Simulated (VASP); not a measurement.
# Mg3Zr (P1) in VASP: single point with PBEsol

Aim: the single point of Mg3Zr with PBEsol.

All numbers are computed with VASP 6.6.1; they aren't measurements. Logs are shortened: lines on timing, memory, paths and dates and some standing lists are left out, and cuts for length are marked.

### Step 1. The cell of the first run

The typed cell holds 4 atoms: a = 4.981 Å, b = 4.967 Å, c = 5.017 Å, α = 60.18°, β = 60.72°, γ = 59.63°.

### Step 2. Single point, PBEsol

The input, INCAR:

```
PREC     = Accurate       # precision mode
ENCUT    = 600            # plane-wave cutoff, eV
EDIFF    = 1E-6           # SCF threshold, eV
ISMEAR   = -1             # smearing method
SIGMA    = 0.1            # smearing width, eV
LREAL    = F              # projectors in reciprocal space
LASPH    = T              # aspherical terms in the spheres
NELM     = 120            # most SCF steps
ALGO     = Normal         # electronic algorithm
ISIF     = 2              # what is computed and relaxed
LWAVE    = F              # write WAVECAR
LCHARG   = F              # write CHGCAR
GGA      = PS             # functional
NBANDS   = 17             # bands
GGA_COMPAT= F
```

The input, KPOINTS:

```
regular mesh
0
Gamma
  4 4 4
```

The input, POSCAR:

```
Mg3Zr
1.0
   -0.0052000000      3.5017400000      3.5423500000
    3.5040100000      0.0163300000      3.5208200000
    3.5594500000      3.5356500000     -0.0391200000
Mg Zr
3 1
Direct
    0.9719000000      0.9794400000      0.0458500000
    0.2545200000      0.2575600000      0.2615200000
    0.6985600000      0.7822900000      0.7361300000
    0.5413200000      0.4474500000      0.5392700000
```

Potentials or basis: VASP PAW PBE potentials, release 64 (Mg, Zr_sv).

Run with:

```
$ cat potpaw_PBE.64/Mg/POTCAR potpaw_PBE.64/Zr_sv/POTCAR > POTCAR
$ mpirun -np 1 vasp_std > vasp.out
```

OUTCAR:

```text
PREC = Accurate
   ENCUT = 600
   EDIFF = 1E-6
   ISMEAR = -1
   LREAL = F
   LASPH = T
   NELM = 120
   ISIF = 2
   GGA = PS

 ion  position               nearest neighbor table
   1  0.972  0.979  0.046-   3 2.86   2 2.92   2 2.93   3 2.98   2 3.16   3 3.19   2 3.24   3 3.25
                             4 3.30   4 3.41   4 3.43   4 3.68   4 3.69   4 3.73
   2  0.255  0.258  0.262-   4 2.92   1 2.92   1 2.93   4 2.99   4 3.08   1 3.16   3 3.23   1 3.24
                             4 3.28   3 3.45   3 3.54   3 3.55
   3  0.699  0.782  0.736-   4 2.72   4 2.84   1 2.86   1 2.98   1 3.19   2 3.23   1 3.25   4 3.34
                             4 3.45   2 3.45   2 3.54   2 3.55
   4  0.541  0.447  0.539-   3 2.72   3 2.84   2 2.92   2 2.99   2 3.08   2 3.28   1 3.30   3 3.34
                             1 3.41   1 3.43   3 3.45   1 3.68   1 3.69   1 3.73

  LATTYP: Found a triclinic cell.
 ALAT       =     4.9673459937
 B/A-ratio  =     1.0027506239
 C/A-ratio  =     1.0078182898
 COS(alpha) =     0.0115134735
 COS(beta)  =     0.4939059157
 COS(gamma) =     0.5056478364

  Lattice vectors:

 A1 = (   3.5040100000,   0.0163300000,   3.5208200000)
 A2 = (  -0.0052000000,   3.5017400000,   3.5423500000)
 A3 = (  -0.0554400000,  -3.5193200000,   3.5599400000)

Analysis of symmetry for initial positions (statically):
=====================================================================
 Subroutine PRICEL returns:
 Original cell was already a primitive cell.

 Routine SETGRP: Setting up the symmetry group for a
 triclinic supercell.

 Subroutine GETGRP returns: Found  1 space group operations
 (whereof  1 operations were pure point group operations)
 out of a pool of  2 trial point group operations.

The static configuration has the point symmetry C_1 .

Analysis of symmetry for dynamics (positions and initial velocities):
=====================================================================
 Subroutine PRICEL returns:
 Original cell was already a primitive cell.

 Routine SETGRP: Setting up the symmetry group for a
 triclinic supercell.

 Subroutine GETGRP returns: Found  1 space group operations
 (whereof  1 operations were pure point group operations)
 out of a pool of  2 trial point group operations.

The dynamic configuration has the point symmetry C_1 .

 Subroutine INISYM returns: Found  1 space group operations
 (whereof  1 operations are pure point group operations),
 and found     1 'primitive' translations

----------------------------------------------------------------------------------------

                                     Primitive cell

  volume of cell :      88.1093

  direct lattice vectors                    reciprocal lattice vectors
    -0.005200000  3.501740000  3.542350000    -0.141290726  0.143790276  0.139949222
     3.504010000  0.016330000  3.520820000     0.143702183 -0.143101979  0.141672386
     3.559450000  3.535650000 -0.039120000     0.139271910  0.141083166 -0.139261324

  length of vectors
     4.981009294  4.967345994  5.017174065     0.245406800  0.247385446  0.242270182

  position of ions in fractional coordinates (direct lattice)
     0.971900000  0.979440000  0.045850000
     0.254520000  0.257560000  0.261520000
     0.698560000  0.782290000  0.736130000
     0.541320000  0.447450000  0.539270000

  ion indices of the primitive-cell ions
   primitive index   ion index
                 1           1
                 2           2
                 3           3
                 4           4

----------------------------------------------------------------------------------------

 KPOINTS: regular mesh

Automatic generation of k-mesh.
 Grid dimensions read from file:
 generate k-points for:    4    4    4

 Generating k-lattice:

  Cartesian coordinates                     Fractional coordinates (reciprocal lattice)
    -0.035322681  0.035947569  0.034987306     0.250000000  0.000000000  0.000000000
     0.035925546 -0.035775495  0.035418096     0.000000000  0.250000000 -0.000000000
     0.034817978  0.035270791 -0.034815331     0.000000000 -0.000000000  0.250000000

  Length of vectors
     0.061351700  0.061846361  0.060567546

  Shift w.r.t. Gamma in fractional coordinates (k-lattice)
     0.000000000  0.000000000  0.000000000

 Subroutine IBZKPT returns following result:
 ===========================================

 Found     36 irreducible k-points:

 Following reciprocal coordinates:
            Coordinates               Weight
  0.000000  0.000000  0.000000      1.000000
  0.250000  0.000000  0.000000      2.000000
  0.500000  0.000000  0.000000      1.000000
 -0.000000  0.250000 -0.000000      2.000000
  0.250000  0.250000 -0.000000      2.000000
  0.500000  0.250000  0.000000      2.000000
[... 16 lines left out ...]
  0.000000 -0.250000  0.250000      2.000000
  0.250000 -0.250000  0.250000      2.000000
 [... further k-points ...]
   k-points           NKPTS =     36   k-points in BZ     NKDIM =     36   number of bands    NBANDS=     17
   number of dos      NEDOS =    301   number of ions     NIONS =      4
   total plane-waves  NPLWV =  64000
   dimension x,y,z NGX =    40 NGY =   40 NGZ =   40
   dimension x,y,z NGXF=    80 NGYF=   80 NGZF=   80
   ions per type =               3   1
   NGX,Y,Z   is equivalent  to a cutoff of  13.35, 13.39, 13.25 a.u.
   NGXF,Y,Z  is equivalent  to a cutoff of  26.70, 26.77, 26.51 a.u.
 SYSTEM =  unknown system
   PREC   = accura    normal or accurate (medium, high low for compatibility)
   ISTART =      0    job   : 0-new  1-cont  2-samecut
   ICHARG =      2    charge: 1-file 2-atom 10-const
   ISPIN  =      1    spin polarized calculation?
   LNONCOLLINEAR =      F non collinear calculations
   LSORBIT =      F    spin-orbit coupling
   LASPH  =      T    aspherical Exc in radial PAW
   ENCUT  =  600.0 eV  44.10 Ry    6.64 a.u.   9.95  9.92 10.02*2*pi/ulx,y,z
   NELM   =    120;   NELMIN=  2; NELMDL= -5     # of ELM steps
   EDIFF  = 0.1E-05   stopping-criterion for ELM
   LREAL  =      F    real-space projection
[... 7 lines left out ...]
   TEBEG  =    0.0;   TEEND  =   0.0 temperature during run
   PSTRESS=    0.0 pullay stress
   NELECT =      18.0000    total number of electrons
   NUPDOWN=      -1.0000    fix difference up-down
   EMIN   =  10.00;   EMAX   =-10.00  energy-range for DOS
   EFERMI =   0.00;   METHOD = LEGACY
   ISMEAR =    -1;   SIGMA  =   0.10  broadening in eV -4-tet -1-fermi 0-gaus
   EFERMI_NEDOS =   21; number of points for ismear=-14 and -15
   IALGO  =     38    algorithm
   IMIX   =      4    mixing-type and parameters
     AMIX     =   0.40;   BMIX     =  1.00
     AMIX_MAG =   1.60;   BMIX_MAG =  1.00
  volume/ion in A,a.u.               =      22.03       148.65
  Fermi-wavevector in a.u.,A,eV,Ry     =   0.964181  1.822037 12.648580  0.929644
  Thomas-Fermi vector in A             =   2.093790
   LORBIT       =      0    0 simple, 1 ext, 2 COOP (PROOUT), +10 PAW based schemes
   GGA     = PS    functional components
   LHFCALC =     F    Hartree Fock is set to
   AEXX    =    0.0000 exact exchange contribution
   IVDW    =     0    specifies the selected vdW correction
   LEPSILON=     F    determine dielectric tensor
   LRPA    =     F    only Hartree local field effects (RPA)
 non-spin polarized calculation
  energy-cutoff  :      600.00
  volume of cell :       88.11
 maximum number of plane-waves:      2954
   NGX = 19   NGY = 19   NGZ = 21

 number of electron      18.0000000 magnetization

 Free energy of the ion-electron system (eV)
  ---------------------------------------------------
  ext. energy  EPLUGINS =         0.00000000
  ---------------------------------------------------
  free energy    TOTEN  =       -13.24151001 eV

  energy without entropy =      -13.14993692  energy(sigma->0) =      -13.19572346

 E-fermi :   4.2820     XC(G=0):  -9.3873

 val. band max:        4.2666761995   @ k =   0.2500   0.2500   0.5000
 cond. band min:       4.3012910052   @ k =   0.5000   0.2500   0.2500
 fundamental gap:      0.0346148057
 Fermi energy:         4.2820157929

 k-point     1 :       0.0000    0.0000    0.0000
  band No.  band energies     occupation
      1     -44.8507      2.00000
      2     -22.9274      2.00000
      3     -22.9183      2.00000
      4     -22.9179      2.00000
      5      -2.3649      2.00000
      6       3.1339      1.99998
[... 9 lines left out ...]
     16       9.3473      0.00000
     17       9.6339      0.00000

 k-point     2 :       0.2500    0.0000    0.0000
  band No.  band energies     occupation
      1     -44.8506      2.00000
      2     -22.9284      2.00000
      3     -22.9223      2.00000
      4     -22.9185      2.00000
      5      -1.7631      2.00000
      6       2.0851      2.00000
[... 9 lines left out ...]
     16       8.7980      0.00000
     17       9.1784      0.00000

 k-point     3 :       0.5000    0.0000    0.0000
  band No.  band energies     occupation
      1     -44.8504      2.00000
      2     -22.9300      2.00000
      3     -22.9256      2.00000
      4     -22.9192      2.00000
      5      -0.3177      2.00000
      6       0.1524      2.00000
[... 9 lines left out ...]
     16       9.3836      0.00000
     17      10.3683      0.00000

 k-point     4 :      -0.0000    0.2500   -0.0000
  band No.  band energies     occupation
      1     -44.8505      2.00000
      2     -22.9318      2.00000
      3     -22.9193      2.00000
      4     -22.9188      2.00000
      5      -1.7373      2.00000
      6       2.1481      2.00000
[... 9 lines left out ...]
     16       8.7205      0.00000
     17       9.2700      0.00000
[... 343 lines left out ...]
      1     -44.8503      2.00000
      2     -22.9328      2.00000
      3     -22.9237      2.00000
      4     -22.9225      2.00000
      5       0.7934      2.00000
      6       1.1449      2.00000
[... 9 lines left out ...]
     16       9.3208      0.00000
     17       9.8697      0.00000

 k-point    23 :       0.0000   -0.2500    0.2500
  band No.  band energies     occupation
      1     -44.8504      2.00000
      2     -22.9336      2.00000
      3     -22.9220      2.00000
      4     -22.9194      2.00000
      5      -0.7942      2.00000
      6       1.6124      2.00000
[... 9 lines left out ...]
     16       9.6236      0.00000
     17       9.9433      0.00000

 k-point    24 :       0.2500   -0.2500    0.2500
  band No.  band energies     occupation
      1     -44.8504      2.00000
      2     -22.9346      2.00000
      3     -22.9218      2.00000
      4     -22.9210      2.00000
      5      -0.2263      2.00000
      6       1.0543      2.00000
[... 9 lines left out ...]
     16       9.6212      0.00000
     17      10.0663      0.00000

 [... further k-points ...]
[... 5 lines left out ...]
  --------------------------------------------------------------------------------------
  -------------------------------------------------------------------------------------
  Total        0.7567193     -0.2615066      0.7389892     -0.6520796     -0.0717892      1.2290656
  in kB       13.7601658     -4.7552300     13.4377630    -11.8574007     -1.3054135     22.3493001
  external PRESSURE =       7.4808996 kB  Pullay stress =       0.0000000 kB

 VOLUME and BASIS-vectors are now :
 -----------------------------------------------------------------------------
  energy-cutoff  :      600.00
  volume of cell :       88.11
      direct lattice vectors                 reciprocal lattice vectors
    -0.005200000  3.501740000  3.542350000    -0.141290726  0.143790276  0.139949222
     3.504010000  0.016330000  3.520820000     0.143702183 -0.143101979  0.141672386
     3.559450000  3.535650000 -0.039120000     0.139271910  0.141083166 -0.139261324

 POSITION                                       TOTAL-FORCE (eV/Angst)
 -----------------------------------------------------------------------------------
      3.59011      3.58144      6.88945        -0.167138     -0.282029      0.511102
      1.83204      1.82011      1.79819        -0.252682      0.477597     -0.376856
      5.35774      5.06165      5.20005        -0.251322      1.732698     -0.439047
      3.48456      3.80954      3.47184         0.671142     -1.928267      0.304801
 -----------------------------------------------------------------------------------
    total drift:                               -0.000233      0.000556      0.000098

  FREE ENERGIE OF THE ION-ELECTRON SYSTEM (eV)
  ---------------------------------------------------
  free  energy   TOTEN  =       -13.2415100059 eV

  energy  without entropy=      -13.1499369181  energy(sigma->0) =      -13.19572346
```

Wall time 70 s (1 thread of Intel Xeon 8481C, shared host); peak memory 0.27 GiB.

Results:

```yaml
Free_energy: -13.2415 eV
Pressure: 0.7 GPa
Largest_force: 2.064 eV/Å
Band_gap_on_the_k_mesh: zero (bands 9 and 10 overlap by 0.81 eV)
```

Forces in eV/Å, atoms in the order of the input:
```
Mg  -0.167 -0.282  0.511
Mg  -0.253  0.478 -0.377
Mg  -0.251  1.733 -0.439
Zr   0.671 -1.928  0.305
```

Stress tensor (GPa, compression positive):
```
 1.38 -1.19  2.23
-1.19 -0.48 -0.13
 2.23 -0.13  1.34
```

Levels at points of the mesh, in eV from the Fermi level:
```tsv
k point	band 6	band 7	band 8	band 9	band 10	band 11	band 12	band 13
(0.00, 0.00, 0.00)	-1.15	-0.99	-0.97	0.07	0.16	1.80	2.19	2.28
(0.50, 0.00, 0.00)	-4.13	-1.36	-1.19	0.51	0.64	0.74	1.76	1.87
(0.00, 0.50, 0.00)	-4.26	-1.34	-1.04	0.15	0.55	0.71	1.48	1.84
(0.50, 0.50, 0.00)	-3.48	-2.20	-0.82	-0.78	-0.25	0.68	0.83	0.86
(0.00, 0.00, 0.50)	-4.26	-1.26	-1.08	0.46	0.58	0.67	1.65	1.89
(0.50, 0.00, 0.50)	-3.34	-2.32	-0.91	-0.67	-0.27	0.72	0.84	0.99
(0.00, 0.50, 0.50)	-3.48	-2.24	-0.85	-0.74	-0.30	0.67	0.81	0.93
(0.50, 0.50, 0.50)	-4.20	-1.25	-1.01	0.09	0.54	0.63	1.51	1.79
```

Caveat: the k points lie up to 0.39 Å⁻¹ apart, too coarse for converged energies and pressures of a metal; the PAW data sets were made with another functional, which shifts forces and pressure a little.

The gap in the log of VASP goes by the Fermi energy; the results here count the filled bands.